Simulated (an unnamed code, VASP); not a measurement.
# Cross-check of MgB31O48 between VASP and the unnamed code

One calculation is typed for both programs; each brings its own data sets. How far apart do they land? The cell is taken from a series of runs on this material, whose earlier steps may have relaxed, scaled, displaced or heated it; both programs get it as it stands.

Method: plane waves, with VASP 6.6.1 beside it; PBE0, in the unnamed code.

## (1) Set-up

The cell holds 80 atoms: 31 B, 48 O and 1 Mg. Its edges and angles: a = 9.090 Å, b = 9.090 Å, c = 8.269 Å, α = 90.0°, β = 90.0°, γ = 61.2°. It derives from B2O3 (B2O3 (Cmc2_1)). Nearest the centre at fractional (0.623, 0.377, 0.500): O63 at 0.66 Å, Mg80 at 1.26 Å, B30 at 1.67 Å, O71 at 2.33 Å, O79 at 2.48 Å, O36 at 2.56 Å, O60 at 2.66 Å, O40 at 2.67 Å. The cell carries charge −1.

As a file:

```cif
data_structure
_symmetry_space_group_name_H-M 'P 1'
_symmetry_Int_Tables_number 1
_cell_length_a 9.0902
_cell_length_b 9.0902
_cell_length_c 8.2688
_cell_angle_alpha 90.000
_cell_angle_beta 90.000
_cell_angle_gamma 61.155
_cell_volume 598.50
loop_
_atom_site_label
_atom_site_type_symbol
_atom_site_fract_x
_atom_site_fract_y
_atom_site_fract_z
_atom_site_occupancy
B1 B 0.00349 0.16308 0.28390 1
B2 B 0.49148 0.33702 0.04233 1
B3 B 0.16054 0.00168 0.03212 1
B4 B 0.32545 0.50720 0.28357 1
B5 B 0.00361 0.16162 0.78160 1
B6 B 0.16043 0.00250 0.53237 1
B7 B 0.33706 0.49173 0.79300 1
B8 B 0.99687 0.67062 0.28044 1
B9 B 0.49793 0.83378 0.03226 1
B10 B 0.15662 0.50995 0.03491 1
B11 B 0.33673 0.98967 0.27964 1
B12 B 0.00295 0.66644 0.78412 1
B13 B 0.49607 0.83114 0.53461 1
B14 B 0.15873 0.51615 0.53118 1
B15 B 0.33624 0.99125 0.78461 1
B16 B 0.49880 0.14926 0.28169 1
B17 B 0.99951 0.33641 0.03189 1
B18 B 0.65869 0.00265 0.03323 1
B19 B 0.84496 0.50113 0.27551 1
B20 B 0.49404 0.16434 0.79269 1
B21 B 0.01149 0.33894 0.53284 1
B22 B 0.65599 0.99368 0.53145 1
B23 B 0.84549 0.49434 0.78603 1
B24 B 0.50720 0.65614 0.27906 1
B25 B 0.99067 0.84313 0.03123 1
B26 B 0.66346 0.49685 0.03343 1
B27 B 0.83268 0.00077 0.28371 1
B28 B 0.50395 0.65843 0.78440 1
B29 B 0.98680 0.84346 0.53196 1
B30 B 0.69041 0.51558 0.53161 1
B31 B 0.83066 0.00162 0.78167 1
O32 O 0.37353 0.11384 0.23594 1
O33 O 0.11894 0.38337 0.99916 1
O34 O 0.45442 0.32793 0.21731 1
O35 O 0.04603 0.17371 0.45641 1
O36 O 0.30685 0.49865 0.45233 1
O37 O 0.16657 0.03406 0.20821 1
O38 O 0.37649 0.11458 0.75492 1
O39 O 0.13703 0.37642 0.50422 1
O40 O 0.44938 0.32823 0.73547 1
O41 O 0.04421 0.16918 0.95668 1
O42 O 0.32473 0.46763 0.96949 1
O43 O 0.16788 0.03676 0.70692 1
O44 O 0.38386 0.61744 0.23959 1
O45 O 0.11575 0.88164 0.99577 1
O46 O 0.46287 0.82411 0.20755 1
O47 O 0.02108 0.67792 0.45839 1
O48 O 0.33237 0.95267 0.45630 1
O49 O 0.16211 0.54885 0.20740 1
O50 O 0.38872 0.60824 0.74995 1
O51 O 0.11258 0.88375 0.49697 1
O52 O 0.45460 0.82457 0.70767 1
O53 O 0.03575 0.67557 0.95863 1
O54 O 0.32984 0.95209 0.95841 1
O55 O 0.16637 0.54993 0.70956 1
O56 O 0.87148 0.12981 0.25846 1
O57 O 0.61957 0.37394 0.00780 1
O58 O 0.96463 0.32993 0.20725 1
O59 O 0.53120 0.13917 0.44977 1
O60 O 0.84870 0.47949 0.45477 1
O61 O 0.66890 0.03741 0.20584 1
O62 O 0.87446 0.12641 0.75286 1
O63 O 0.70186 0.35507 0.51711 1
O64 O 0.96586 0.32985 0.70625 1
O65 O 0.53271 0.16785 0.96708 1
O66 O 0.83125 0.45324 0.95692 1
O67 O 0.66367 0.04557 0.70713 1
O68 O 0.87594 0.62867 0.23267 1
O69 O 0.62078 0.87569 0.99887 1
O70 O 0.95761 0.83755 0.20797 1
O71 O 0.54429 0.65917 0.45740 1
O72 O 0.82237 0.96311 0.45764 1
O73 O 0.67557 0.53438 0.20888 1
O74 O 0.88059 0.62157 0.75580 1
O75 O 0.63202 0.85565 0.51255 1
O76 O 0.95328 0.83584 0.70724 1
O77 O 0.54368 0.66412 0.95740 1
O78 O 0.82453 0.96362 0.95684 1
O79 O 0.67811 0.54272 0.70569 1
Mg80 Mg 0.51069 0.33624 0.52735 1
```

## (2) VASP: single point, PBE0

With cell and atoms fixed, the geometry can't cause a difference; cores, projectors, grids and the points listed under the comparison can.

Lines of VASP's logs that name or quote its potential files are left out.

The run reads the wave functions of an earlier VASP run, which isn't shown here.

Contents of INCAR:

```
SYSTEM = MgB31O48
PREC = Accurate
ENCUT = 520
EDIFF = 1E-06
NELM = 100
ISMEAR = 0
SIGMA = 0.01
LREAL = Auto
ALGO = Normal
LHFCALC = .TRUE.
AEXX = 0.25
GGA = PE
LASPH = .TRUE.
NELECT = 384
NBANDS = 248
PRECFOCK = Fast
LORBIT = 11
LWAVE = .FALSE.
LCHARG = .FALSE.
ISIF = 2
```

Contents of POSCAR:

```
MgB31O48
1.0
    7.8261365219     -4.6242502934      0.0000000000
    7.8261365219      4.6242502934      0.0000000000
    0.0000000000      0.0000000000      8.2688104421
B O Mg
31 48 1
Direct
    0.0034900000      0.1630800000      0.2839000000
    0.4914800000      0.3370200000      0.0423300000
    0.1605400000      0.0016800000      0.0321200000
    0.3254500000      0.5072000000      0.2835700000
    0.0036100000      0.1616200000      0.7816000000
    0.1604300000      0.0025000000      0.5323700000
    0.3370600000      0.4917300000      0.7930000000
    0.9968700000      0.6706200000      0.2804400000
    0.4979300000      0.8337800000      0.0322600000
    0.1566200000      0.5099500000      0.0349100000
    0.3367300000      0.9896700000      0.2796400000
    0.0029500000      0.6664400000      0.7841200000
    0.4960700000      0.8311400000      0.5346100000
    0.1587300000      0.5161500000      0.5311800000
    0.3362400000      0.9912500000      0.7846100000
    0.4988000000      0.1492600000      0.2816900000
    0.9995100000      0.3364100000      0.0318900000
    0.6586900000      0.0026500000      0.0332300000
    0.8449600000      0.5011300000      0.2755100000
    0.4940400000      0.1643400000      0.7926900000
    0.0114900000      0.3389400000      0.5328400000
    0.6559900000      0.9936800000      0.5314500000
    0.8454900000      0.4943400000      0.7860300000
    0.5072000000      0.6561400000      0.2790600000
    0.9906700000      0.8431300000      0.0312300000
    0.6634600000      0.4968500000      0.0334300000
    0.8326800000      0.0007700000      0.2837100000
    0.5039500000      0.6584300000      0.7844000000
    0.9868000000      0.8434600000      0.5319600000
    0.6904100000      0.5155800000      0.5316100000
    0.8306600000      0.0016200000      0.7816700000
    0.3735300000      0.1138400000      0.2359400000
    0.1189400000      0.3833700000      0.9991600000
    0.4544200000      0.3279300000      0.2173100000
    0.0460300000      0.1737100000      0.4564100000
    0.3068500000      0.4986500000      0.4523300000
    0.1665700000      0.0340600000      0.2082100000
    0.3764900000      0.1145800000      0.7549200000
    0.1370300000      0.3764200000      0.5042200000
    0.4493800000      0.3282300000      0.7354700000
    0.0442100000      0.1691800000      0.9566800000
    0.3247300000      0.4676300000      0.9694900000
    0.1678800000      0.0367600000      0.7069200000
    0.3838600000      0.6174400000      0.2395900000
    0.1157500000      0.8816400000      0.9957700000
    0.4628700000      0.8241100000      0.2075500000
    0.0210800000      0.6779200000      0.4583900000
    0.3323700000      0.9526700000      0.4563000000
    0.1621100000      0.5488500000      0.2074000000
    0.3887200000      0.6082400000      0.7499500000
    0.1125800000      0.8837500000      0.4969700000
    0.4546000000      0.8245700000      0.7076700000
    0.0357500000      0.6755700000      0.9586300000
    0.3298400000      0.9520900000      0.9584100000
    0.1663700000      0.5499300000      0.7095600000
    0.8714800000      0.1298100000      0.2584600000
    0.6195700000      0.3739400000      0.0078000000
    0.9646300000      0.3299300000      0.2072500000
    0.5312000000      0.1391700000      0.4497700000
    0.8487000000      0.4794900000      0.4547700000
    0.6689000000      0.0374100000      0.2058400000
    0.8744600000      0.1264100000      0.7528600000
    0.7018600000      0.3550700000      0.5171100000
    0.9658600000      0.3298500000      0.7062500000
    0.5327100000      0.1678500000      0.9670800000
    0.8312500000      0.4532400000      0.9569200000
    0.6636700000      0.0455700000      0.7071300000
    0.8759400000      0.6286700000      0.2326700000
    0.6207800000      0.8756900000      0.9988700000
    0.9576100000      0.8375500000      0.2079700000
    0.5442900000      0.6591700000      0.4574000000
    0.8223700000      0.9631100000      0.4576400000
    0.6755700000      0.5343800000      0.2088800000
    0.8805900000      0.6215700000      0.7558000000
    0.6320200000      0.8556500000      0.5125500000
    0.9532800000      0.8358400000      0.7072400000
    0.5436800000      0.6641200000      0.9574000000
    0.8245300000      0.9636200000      0.9568400000
    0.6781100000      0.5427200000      0.7056900000
    0.5106900000      0.3362400000      0.5273500000
```

Contents of KPOINTS:

```
Automatic mesh
0
Gamma
1 1 1
0 0 0
```

The projector-augmented-wave data sets are B, O and Mg (PBE family, release 64).

Command:

```sh
$ export OMP_NUM_THREADS=3
$ mpirun -np 1 vasp_gam
```

Numbers of over 12 decimals in the logs are rounded to 6 here.

Output:

```text
[banner, memory and clock lines left out]
running    1 mpi-ranks, on    1 nodes
[...]
Offloading initialized ...    1 GPUs detected
[...]
LDA part: xc-table for (Slater+PW92), standard interpolation
 found WAVECAR, reading the header
 POSCAR, INCAR and KPOINTS ok, starting setup
[...]
reading WAVECAR
 the WAVECAR file was read successfully
 initial charge from wavefunction
 entering main loop
       N       E                     dE             d eps       ncg     rms          rms(c)
DAV:   1    -0.798158251935E+03   -0.79816E+03   -0.10211E+01   568   0.928E+00    0.254E+00
DAV:   2    -0.798255426750E+03   -0.97175E-01   -0.39956E-01   592   0.143E+00    0.170E+00
DAV:   3    -0.798216141821E+03    0.39285E-01   -0.43329E-02   592   0.483E-01    0.969E-01
DAV:   4    -0.798208325278E+03    0.78165E-02   -0.18231E-02   576   0.285E-01    0.575E-01
[...]
DAV:   9    -0.798205646771E+03    0.13335E-04   -0.10754E-05   576   0.102E-02    0.356E-02
DAV:  10    -0.798205643431E+03    0.33401E-05   -0.27348E-06   408   0.542E-03    0.212E-02
DAV:  11    -0.798205642797E+03    0.63389E-06   -0.12169E-06   384   0.371E-03
   1 F= -.79820564E+03 E0= -.79820564E+03  d E =-.513580E-15
```

Hardware: 1 × NVIDIA H100 80GB HBM3 (shared with other runs) with 1 MPI rank × 3 threads of AMD EPYC 7R13 (Zen 3), shared host.

Parts of OUTCAR (step 2):

```text
  FREE ENERGIE OF THE ION-ELECTRON SYSTEM (eV)
  ---------------------------------------------------
  free  energy   TOTEN  =      -798.2056427970 eV

  energy  without entropy=     -798.2056427970  energy(sigma->0) =     -798.20564280
```

The run ends at a pressure of 5.09 GPa, with forces up to 5.7 eV/Å.

(Part 1 of 2 ends here.)

[Lines on the potential files, build, host, timing and source positions are cut from VASP's logs without a mark.]

[Logs are printed without paths, hosts, clocks, repeated set-up lines and the standing remarks that a program may print on its own settings, such as how far it seeks lower states.]

[Hosts, paths, dates, database ids (printed as entryN), source tags and the programs' standing remarks are cut or masked in the printed files.]

[VASP runs that did not converge can be left out without a line of their own.]
